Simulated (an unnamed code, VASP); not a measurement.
# Si53GeN72 (Ge_Si): VASP beside the unnamed code, part 2 of 2

Wanted: the spread between two codes on one cell, functional and k mesh. Of the first pair: The structure shown is the start of the unnamed-code relaxation below; VASP solves that cell, so the two are compared at the walk's first step.

VASP 6.6.1 and the unnamed code.

So far. Step 3 (VASP: single point, PBEsol, start cell, pair 1): The run ends at a pressure of 2.17 GPa, with forces up to 6.2 eV/Å.

### 6. VASP: single point, PBEsol, relaxed atoms in a fixed cell, pair 2

Level of this step: PBEsol; plane waves and PAW (Si, N, Ge_d) (VASP).

The same cell, functional and mesh now go to VASP, with its own data sets.

INCAR reads:

```
SYSTEM = Si53GeN72
PREC = Accurate
ENCUT = 520
EDIFF = 1E-06
NELM = 120
ISMEAR = 0
SIGMA = 0.01
LREAL = Auto
ALGO = Normal
GGA = PS
NBANDS = 384
LORBIT = 11
LWAVE = .FALSE.
LCHARG = .FALSE.
ISIF = 2
ISYM = 0
LASPH = .TRUE.
GGA_COMPAT = .FALSE.
EFERMI = MIDGAP
NCORE = 4
```

POSCAR reads:

```
Si53GeN72
1.0
   11.4366858800      6.6029736700      0.0000000000
  -11.4366858800      6.6029736700      0.0000000000
    0.0000000000      0.0000000000      8.7307673400
Si N Ge
53 72 1
Direct
    0.0196308086      0.8062154332      0.2496089839
    0.3526828100      0.4735209845      0.2479222050
[... 7 atom lines left out ...]
    0.1935063256      0.2128163661      0.2501770618
[... 3 atom lines left out ...]
    0.4539440099      0.3136869363      0.2500631729
[... 7 atom lines left out ...]
    0.5492136650      0.6886707357      0.4151389244
[... 1 atom line left out ...]
    0.1378654942      0.4529899245      0.4155459681
[... 2 atom lines left out ...]
    0.1916925453      0.2095964745      0.5832739704
    0.5267876280      0.8792749159      0.5832764057
[... 1 atom line left out ...]
    0.1199579473      0.6464688486      0.5832797759
    0.4551067785      0.3119312948      0.5832765181
[... 2 atom lines left out ...]
    0.6471119763      0.5269165364      0.4164863261
    0.9801052825      0.1930575000      0.4164262154
[... 1 atom line left out ...]
    0.3526819844      0.4735195135      0.9186287992
[... 2 atom lines left out ...]
    0.5492166224      0.6886760587      0.7513972975
[... 1 atom line left out ...]
    0.1378640183      0.4529911712      0.7509891343
[... 2 atom lines left out ...]
    0.1935079328      0.2128158297      0.9163682859
[... 3 atom lines left out ...]
    0.4539432645      0.3136882111      0.9164852961
[... 2 atom lines left out ...]
    0.6471126164      0.5269199269      0.7500543435
    0.9801046014      0.1930588812      0.7501056087
[... 1 atom line left out ...]
    0.3335039672      0.3335717609      0.2502751171
[... 4 atom lines left out ...]
    0.2127198981      0.4556827851      0.2499794372
[... 3 atom lines left out ...]
    0.4235785367      0.5479807619      0.0832740770
[... 5 atom lines left out ...]
    0.5462486569      0.7592632991      0.2490253521
[... 5 atom lines left out ...]
    0.5765674291      0.4530591274      0.2499069333
[... 2 atom lines left out ...]
    0.3325006925      0.3260051310      0.5833001771
[... 1 atom line left out ...]
    0.9985276686      0.3324087617      0.4154328999
[... 1 atom line left out ...]
    0.6682406123      0.6673883696      0.4167964176
    0.2077829942      0.4548790387      0.5832693614
[... 3 atom lines left out ...]
    0.4272828437      0.5505363270      0.4082487623
[... 1 atom line left out ...]
    0.1220404579      0.5759767079      0.4159783645
    0.4581835965      0.2426050072      0.4158297000
[... 1 atom line left out ...]
    0.2084000498      0.0873554942      0.5832683268
    0.5442170416      0.7569471981      0.5832683392
[... 1 atom line left out ...]
    0.1192929342      0.2092315727      0.4166695195
[... 3 atom lines left out ...]
    0.5754177181      0.4533395889      0.5832704346
[... 2 atom lines left out ...]
    0.3335037339      0.3335706014      0.9163149328
[... 1 atom line left out ...]
    0.9985286221      0.3324099068      0.7510613102
[... 1 atom line left out ...]
    0.6682407210      0.6673902524      0.7497008390
    0.2127197695      0.4556787244      0.9165555894
[... 3 atom lines left out ...]
    0.4272819961      0.5505439680      0.7583052190
[... 1 atom line left out ...]
    0.1220445092      0.5759807933      0.7505758827
    0.4581874112      0.2426070238      0.7507135043
[... 2 atom lines left out ...]
    0.5462604334      0.7592776886      0.9175156609
[... 1 atom line left out ...]
    0.1192901372      0.2092259317      0.7498742790
[... 3 atom lines left out ...]
    0.5765632470      0.4530615319      0.9166278487
[... 1 atom line left out ...]
    0.3545644892      0.4735148980      0.5832849806
```

KPOINTS reads:

```
Points of the shifted mesh
1
Reciprocal
 0.2500000000  0.2500000000  0.2500000000 1
```

The projector-augmented-wave data sets are Si, N and Ge_d (PBE family, release 64).

Launch:

```sh
$ mpirun -np 16 vasp_std
```

Numbers of over 12 decimals in the logs are rounded to 6 here.

Log:

```text
[banner, memory and clock lines left out]
running   16 mpi-ranks, on    1 nodes
[...]
[... a notice as in an earlier step ...]

 LDA part: xc-table for (Slater+PW92), standard interpolation
 POSCAR, INCAR and KPOINTS ok, starting setup
[...]
entering main loop
       N       E                     dE             d eps       ncg     rms          rms(c)
DAV:   1     0.405427592405E+04    0.40543E+04   -0.26814E+05   776   0.155E+03
DAV:   2    -0.683056897864E+03   -0.47373E+04   -0.43984E+04   912   0.355E+02
DAV:   3    -0.119964542961E+04   -0.51659E+03   -0.50846E+03   896   0.139E+02
DAV:   4    -0.122210354410E+04   -0.22458E+02   -0.22301E+02  1008   0.314E+01
[...]
DAV:  16    -0.108017635867E+04   -0.50943E-05   -0.41559E-06   800   0.349E-03    0.277E-03
DAV:  17    -0.108017635976E+04   -0.10828E-05   -0.20297E-06   656   0.232E-03    0.112E-03
DAV:  18    -0.108017635958E+04    0.17854E-06   -0.17044E-07   632   0.951E-04
   1 F= -.10801764E+04 E0= -.10801764E+04  d E =0.000000E+00
```

From OUTCAR (step 6):

```text
  FREE ENERGIE OF THE ION-ELECTRON SYSTEM (eV)
  ---------------------------------------------------
  free  energy   TOTEN  =     -1080.1763595789 eV

  energy  without entropy=    -1080.1763595789  energy(sigma->0) =    -1080.17635958
```

The run ends at a pressure of 0.98 GPa, with forces up to 0.062 eV/Å.

### 7. Side by side

Both answers:

```
              quantity  unnamed  VASP  difference
gap on the k mesh (eV)   4.695  4.697      -0.002
```

The largest component of a force difference here is 48 meV/Å. A gap on the mesh is an upper bound, since the band edges may lie between its points.

### 8. The unnamed code: relaxation, PBEsol

The two programs are compared at the cell with which this relaxation starts, whose forces are those of its first step.

The structure compared here is the start of the unnamed-code relaxation; VASP solves that cell, so the two are compared at the walk's first step.

input.yaml reads:

```yaml
crystal:
  lattice:
    - [11.43668588, 6.60297367, 0.0]
    - [-11.43668588, 6.60297367, 0.0]
    - [0.0, 0.0, 2.91025578]
  atoms:
    - { symbol: Si, position: [0.01950046, 0.80655545, 0.75] }
    - { symbol: Si, position: [0.3528338, 0.47322211, 0.75] }
    - { symbol: Si, position: [0.68616713, 0.13988878, 0.75] }
    - { symbol: Si, position: [0.21294502, 0.01950046, 0.25] }
    - { symbol: Si, position: [0.54627835, 0.68616713, 0.25] }
    - { symbol: Si, position: [0.87961168, 0.3528338, 0.25] }
    - { symbol: Si, position: [0.13988878, 0.45372165, 0.25] }
    - { symbol: Si, position: [0.47322211, 0.12038832, 0.25] }
    - { symbol: Si, position: [0.80655545, 0.78705498, 0.25] }
    - { symbol: Si, position: [0.19344455, 0.21294502, 0.75] }
    - { symbol: Si, position: [0.52677789, 0.87961168, 0.75] }
    - { symbol: Si, position: [0.86011122, 0.54627835, 0.75] }
    - { symbol: Si, position: [0.12038832, 0.6471662, 0.75] }
    - { symbol: Si, position: [0.45372165, 0.31383287, 0.75] }
    - { symbol: Si, position: [0.78705498, 0.98049954, 0.75] }
    - { symbol: Si, position: [0.31383287, 0.86011122, 0.25] }
    - { symbol: Si, position: [0.6471662, 0.52677789, 0.25] }
    - { symbol: Si, position: [0.98049954, 0.19344455, 0.25] }
    - { symbol: "N", position: [0.0, 0.66666667, 0.75] }
    - { symbol: "N", position: [0.33333333, 0.33333333, 0.75] }
    - { symbol: "N", position: [0.66666667, 0.0, 0.75] }
    - { symbol: "N", position: [0.0, 0.33333333, 0.25] }
    - { symbol: "N", position: [0.33333333, 0.0, 0.25] }
    - { symbol: "N", position: [0.66666667, 0.66666667, 0.25] }
    - { symbol: "N", position: [0.21345843, 0.45653274, 0.75] }
    - { symbol: "N", position: [0.54679176, 0.12319941, 0.75] }
    - { symbol: "N", position: [0.8801251, 0.78986608, 0.75] }
    - { symbol: "N", position: [0.09025902, 0.8801251, 0.25] }
    - { symbol: "N", position: [0.42359235, 0.54679176, 0.25] }
    - { symbol: "N", position: [0.75692569, 0.21345843, 0.25] }
    - { symbol: "N", position: [0.12319941, 0.57640765, 0.25] }
    - { symbol: "N", position: [0.45653274, 0.24307431, 0.25] }
    - { symbol: "N", position: [0.78986608, 0.90974098, 0.25] }
    - { symbol: "N", position: [0.21013392, 0.09025902, 0.75] }
    - { symbol: "N", position: [0.54346726, 0.75692569, 0.75] }
    - { symbol: "N", position: [0.87680059, 0.42359235, 0.75] }
    - { symbol: "N", position: [0.1198749, 0.21013392, 0.25] }
    - { symbol: "N", position: [0.45320824, 0.87680059, 0.25] }
    - { symbol: "N", position: [0.78654157, 0.54346726, 0.25] }
    - { symbol: "N", position: [0.24307431, 0.78654157, 0.75] }
    - { symbol: "N", position: [0.57640765, 0.45320824, 0.75] }
    - { symbol: "N", position: [0.90974098, 0.1198749, 0.75] }
  supercell: [1, 1, 3]
  defects: [{ substitution: { at: 43, symbol: Ge } }]
total_charge: 1
basis:
  ecutwfc: 420
  xc_grid: 2
hamiltonian:
  xc: pbesol
  pseudopotentials: { kind: paw, paw: { folder: soft_1 }, xc_functional: pbe }
kpoints:
  mp_grid: { grid: [1, 1, 1], shift: [0.25, 0.25, 0.25] }
magnetization:
  spin_polarized: true
  initial_magnetization: 1
  spin_locking: { lock_magnetization: hard }
scf:
  occupations: { method: fixed }
  max_iter: 80
output:
  forces: true
  charged_corrections: { epsilon: [4.29, 4.29, 4.37], static_epsilon: [8.29, 8.29, 8.25] }
relax:
  f_tol: 0.02
  max_steps: 80
  random_displacement: { amplitude: 0.05, seed: 552 }
checkpoint:
  write: "../qp1_M1.relax.run"
  compress: false
  write_wavefunctions: true
  write_every: 100000
```

Launch:

```sh
$ dft run input.yaml --threads 8 --pin off --max-ram 22609MiB --backend cpu --events-out ev --progress --plain --runs-dir out
```

Log:

```text
[...]
Crystal: 126 atoms, lattice volume = 1318.628 Å³
Basis set: ecut = 420 eV, 25805 PW (Γ), exchange–correlation on 180×180×120 points (8 copies of the dense FFT grid, shifted against one another)
Bands: 419, of which v1, the nominal top of the filled ones, is band 293 counted from 1 (292 counted from 0)
Symmetry: 1 space group operations
k-points: 1
[...]
Starting moments: Σ|m| = 1 μB on 126 of 126 sites
[...]
- { symbol: Si, position: [0.473541, 0.119641, 0.416465] }
    - { symbol: Si, position: [0.808115, 0.788110, 0.416928] }
[...]
- { symbol: Si, position: [0.787485, 0.980646, 0.917036] }
    - { symbol: Si, position: [0.313957, 0.859411, 0.750214] }
    - { symbol: Si, position: [0.647311, 0.527125, 0.750243] }
    - { symbol: Si, position: [0.980317, 0.193212, 0.750343] }
[...]
- { symbol: N, position: [0.786628, 0.543691, 0.749920] }
    - { symbol: N, position: [0.243247, 0.786370, 0.917004] }
    - { symbol: N, position: [0.576819, 0.453453, 0.916841] }
    - { symbol: N, position: [0.909940, 0.119932, 0.917046] }
```

Run time: 4 min. Hardware: 8 threads of Arm Neoverse V2, shared host; peak memory 5.7 GiB.

### 9. VASP: single point, PBEsol, start cell, pair 3

The same cell, functional and mesh now go to VASP, with its own data sets.

INCAR reads:

```
SYSTEM = Si53GeN72
PREC = Accurate
ENCUT = 520
EDIFF = 1E-06
NELM = 200
ISMEAR = 0
SIGMA = 0.01
LREAL = Auto
ALGO = Normal
GGA = PS
NELECT = 585
NBANDS = 384
ISPIN = 2
MAGMOM = -0 -0 -0 -0 -0 -0 -0 -0 -0 -0 -0 -0 -0 -0 -0 -0 -0 -0 -0 -0 -0 -0 -0 -0 -0 -0 -0 -0 -0 -0 -0 -0 -0 -0 -0 -0 -0 -0 -0 -0 -0 -0 -0 -0 -0 -0 -0 -0 -0 -0 -0 -0 -0 0.02 0.02 0.02 0.02 0.02 0.02 0.01 0.01 0.01 0 0 0 0.01 0.01 0.01 0.01 0.01 0.01 0.01 0.01 0.01 0 0 0 0.02 0.03 0.02 0.02 0.02 0.02 0.01 0.01 0.01 0 0.01 0 0.01 0.01 0.01 0.01 0.01 0.01 0.01 0.01 0.01 0 0 0 0.02 0.02 0.02 0.02 0.02 0.02 0.01 0.01 0.01 0 0 0 0.01 0.01 0.01 0.01 0.01 0.01 0.01 0.01 0.01 0 0 0 -0
LORBIT = 11
LWAVE = .FALSE.
LCHARG = .FALSE.
ISIF = 2
ISYM = 0
NUPDOWN = 1
LASPH = .TRUE.
GGA_COMPAT = .FALSE.
NCORE = 4
```

POSCAR reads:

```
Si53GeN72
1.0
   11.4366858822      6.6029736727      0.0000000000
  -11.4366858822      6.6029736727      0.0000000000
    0.0000000000      0.0000000000      8.7307673276
Si N Ge
53 72 1
Direct
    0.0215295457      0.8098940328      0.2536572007
    0.3527025438      0.4719701370      0.2445641855
[... 7 atom lines left out ...]
    0.1930599340      0.2165241616      0.2500281955
[... 3 atom lines left out ...]
    0.4494907963      0.3107766603      0.2497601778
[... 7 atom lines left out ...]
    0.5438942755      0.6822484295      0.4142102136
[... 1 atom line left out ...]
    0.1432030619      0.4577381499      0.4177682056
[... 2 atom lines left out ...]
    0.1905043500      0.2096514178      0.5865514230
    0.5259435790      0.8775177187      0.5783164080
[... 1 atom line left out ...]
    0.1163366710      0.6465477883      0.5830206910
    0.4535516984      0.3137545565      0.5890558993
[... 2 atom lines left out ...]
    0.6496342892      0.5262384895      0.4205589111
    0.9785779541      0.1958457805      0.4174415447
[... 1 atom line left out ...]
    0.3524686453      0.4765708559      0.9146572919
[... 2 atom lines left out ...]
    0.5503697820      0.6869828722      0.7507825778
[... 1 atom line left out ...]
    0.1405976483      0.4572963001      0.7528653271
[... 2 atom lines left out ...]
    0.1944649592      0.2144111221      0.9112889740
[... 3 atom lines left out ...]
    0.4556209906      0.3114621830      0.9154904374
[... 2 atom lines left out ...]
    0.6501758080      0.5258668941      0.7519756000
    0.9848709083      0.1955891974      0.7500653441
[... 1 atom line left out ...]
    0.3326688351      0.3363521574      0.2474805385
[... 4 atom lines left out ...]
    0.2128012553      0.4549580329      0.2553388398
[... 3 atom lines left out ...]
    0.4243596688      0.5447630806      0.0876313583
[... 5 atom lines left out ...]
    0.5461295456      0.7611260074      0.2486578692
[... 5 atom lines left out ...]
    0.5807249086      0.4547779328      0.2501469708
[... 2 atom lines left out ...]
    0.3329052027      0.3354321585      0.5788340028
[... 1 atom line left out ...]
    0.0018781836      0.3370816716      0.4196142060
[... 1 atom line left out ...]
    0.6693333571      0.6653434775      0.4187757917
    0.2139989612      0.4584320101      0.5884543485
[... 3 atom lines left out ...]
    0.4205758738      0.5477929728      0.4183328753
[... 1 atom line left out ...]
    0.1266717052      0.5803492874      0.4176567606
    0.4569397942      0.2401562762      0.4134698434
[... 1 atom line left out ...]
    0.2109715104      0.0869659187      0.5835978453
    0.5469133319      0.7592910281      0.5799457035
[... 1 atom line left out ...]
    0.1171666494      0.2110232098      0.4196156950
[... 3 atom lines left out ...]
    0.5727411370      0.4494938944      0.5820553692
[... 2 atom lines left out ...]
    0.3303423309      0.3307979699      0.9127972034
[... 1 atom line left out ...]
    0.0023877921      0.3313684985      0.7495692823
[... 1 atom line left out ...]
    0.6634123766      0.6671535828      0.7520974679
    0.2175889770      0.4587505363      0.9185288875
[... 3 atom lines left out ...]
    0.4247809833      0.5438597106      0.7513866484
[... 1 atom line left out ...]
    0.1260455653      0.5805656119      0.7513360228
    0.4599002087      0.2424236578      0.7490665774
[... 2 atom lines left out ...]
    0.5418348709      0.7525993376      0.9164769487
[... 1 atom line left out ...]
    0.1226067373      0.2141142781      0.7520862432
[... 3 atom lines left out ...]
    0.5789294276      0.4572628002      0.9186737774
[... 1 atom line left out ...]
    0.3560992125      0.4734544510      0.5801689370
```

KPOINTS is that of step 6.

Launch:

```sh
$ mpirun -np 16 vasp_std
```

Log:

```text
[... set-up lines as in an earlier step ...]
 entering main loop
       N       E                     dE             d eps       ncg     rms          rms(c)
DAV:   1     0.401123033677E+04    0.40112E+04   -0.26693E+05  1600   0.154E+03
DAV:   2    -0.683417186680E+03   -0.46946E+04   -0.43577E+04  1824   0.363E+02
DAV:   3    -0.119908006902E+04   -0.51566E+03   -0.50653E+03  1784   0.137E+02
DAV:   4    -0.122192814104E+04   -0.22848E+02   -0.22672E+02  1984   0.318E+01
DAV:   5    -0.122269062668E+04   -0.76249E+00   -0.76069E+00  2000   0.524E+00BRMIX: very serious problems
 the old and the new charge density differ
 old charge density:   586.00000 new  585.00000
    0.866E+01
DAV:   6    -0.108385183481E+04    0.13884E+03   -0.50937E+02  1880   0.336E+01    0.400E+01
DAV:   7    -0.108212417715E+04    0.17277E+01   -0.32597E+01  2224   0.916E+00    0.181E+01
DAV:   8    -0.108121876135E+04    0.90542E+00   -0.27776E+00  2200   0.318E+00    0.674E+00
DAV:   9    -0.108105278804E+04    0.16597E+00   -0.10629E+00  2000   0.202E+00    0.322E+00
[...]
DAV:  21    -0.108106577695E+04   -0.31351E-05   -0.31960E-06  1456   0.301E-03    0.287E-03
DAV:  22    -0.108106577799E+04   -0.10480E-05   -0.12973E-06  1144   0.187E-03    0.194E-03
DAV:  23    -0.108106577824E+04   -0.24737E-06   -0.47426E-07  1200   0.124E-03
   1 F= -.10810658E+04 E0= -.10810655E+04  d E =-.479926E-03  mag=     1.0000
```

Parts of OUTCAR (step 9):

```text
 magnetization (x)
# of ion       s       p       d       tot
------------------------------------------
    1       -0.000  -0.001   0.000  -0.001
    2       -0.000  -0.000   0.000  -0.000
    3       -0.000  -0.000   0.000  -0.001
    4       -0.000  -0.001   0.000  -0.001
    5       -0.000  -0.000   0.000  -0.001
    6       -0.000  -0.000   0.000  -0.000
[...]
124        0.000   0.004   0.000   0.005
  125        0.000   0.002   0.000   0.002
  126       -0.000  -0.000   0.001   0.000
--------------------------------------------------
tot          0.008   0.698   0.001   0.706
```

The run ends at a pressure of 0.95 GPa, with forces up to 5.8 eV/Å.

### 10. Differences

What differs besides the data sets and the points named for the pairs above, as far as they apply: VASP starts from the moments at which the unnamed code ended. Total energies have different zeros and are not compared.

Forces on 7 of the 126 atoms, those with the largest forces and the largest differences (eV/Å; atoms numbered as in POSCAR):

```
atom        unnamed x, y, z           VASP x, y, z
Si32  0.360, -2.954, -0.512  0.356, -2.971, -0.528
Si38  -0.207, -1.372, 3.168  -0.209, -1.390, 3.179
Si50  -0.348, 1.360, -3.544  -0.345, 1.368, -3.562
 N79   4.515, -3.763, 0.221   4.422, -3.687, 0.223
 N88   0.030, 2.062, -4.741   0.042, 1.984, -4.645
N107   3.372, 0.979, -0.235   3.401, 0.989, -0.237
N112   -0.323, 2.642, 1.641   -0.324, 2.620, 1.564
```

The forces differ by 15 meV/Å r.m.s., which is 1.2 % of the r.m.s. force of 1.200 eV/Å (both taken over all components). Moments aren't recorded for both runs of this pair, so they may hold unlike magnetic states. The cell carries a charge of +1 e against a uniform background, so its pressure also hangs on how the neutralising background is counted, and in a defect's cell a gap may be the spacing between its levels.

### 11. What came out

```
r.m.s. force difference (single point, PBEsol, start cell, pair 1)                            : 1.2 % of the r.m.s. force
difference in gap on the k mesh (single point, PBEsol, relaxed atoms in a fixed cell, pair 2) : -0.0018 eV
r.m.s. force difference (single point, PBEsol, relaxed atoms in a fixed cell, pair 2)         : 6.1 meV/Å
r.m.s. force difference (single point, PBEsol, start cell, pair 3)                            : 1.2 % of the r.m.s. force
```

What this shows: The r.m.s. force difference is 6.1 meV/Å (single point, PBEsol, relaxed atoms in a fixed cell, pair 2), within the 12 meV/Å picked in this series as the mark of a large difference. 1 further pair of this series is not shown here. Such differences can come from data sets, numerical settings and the points named under the comparisons, not from the functional's error against experiment.

[Lines on the potential files, build, host, timing and source positions are cut from VASP's logs without a mark.]

[Logs are printed without paths, hosts, clocks, repeated set-up lines and the standing remarks that a program may print on its own settings, such as how far it seeks lower states.]

[Hosts, paths, dates, database ids (printed as entryN), source tags and the programs' standing remarks are cut or masked in the printed files.]

[VASP runs that did not converge can be left out without a line of their own.]
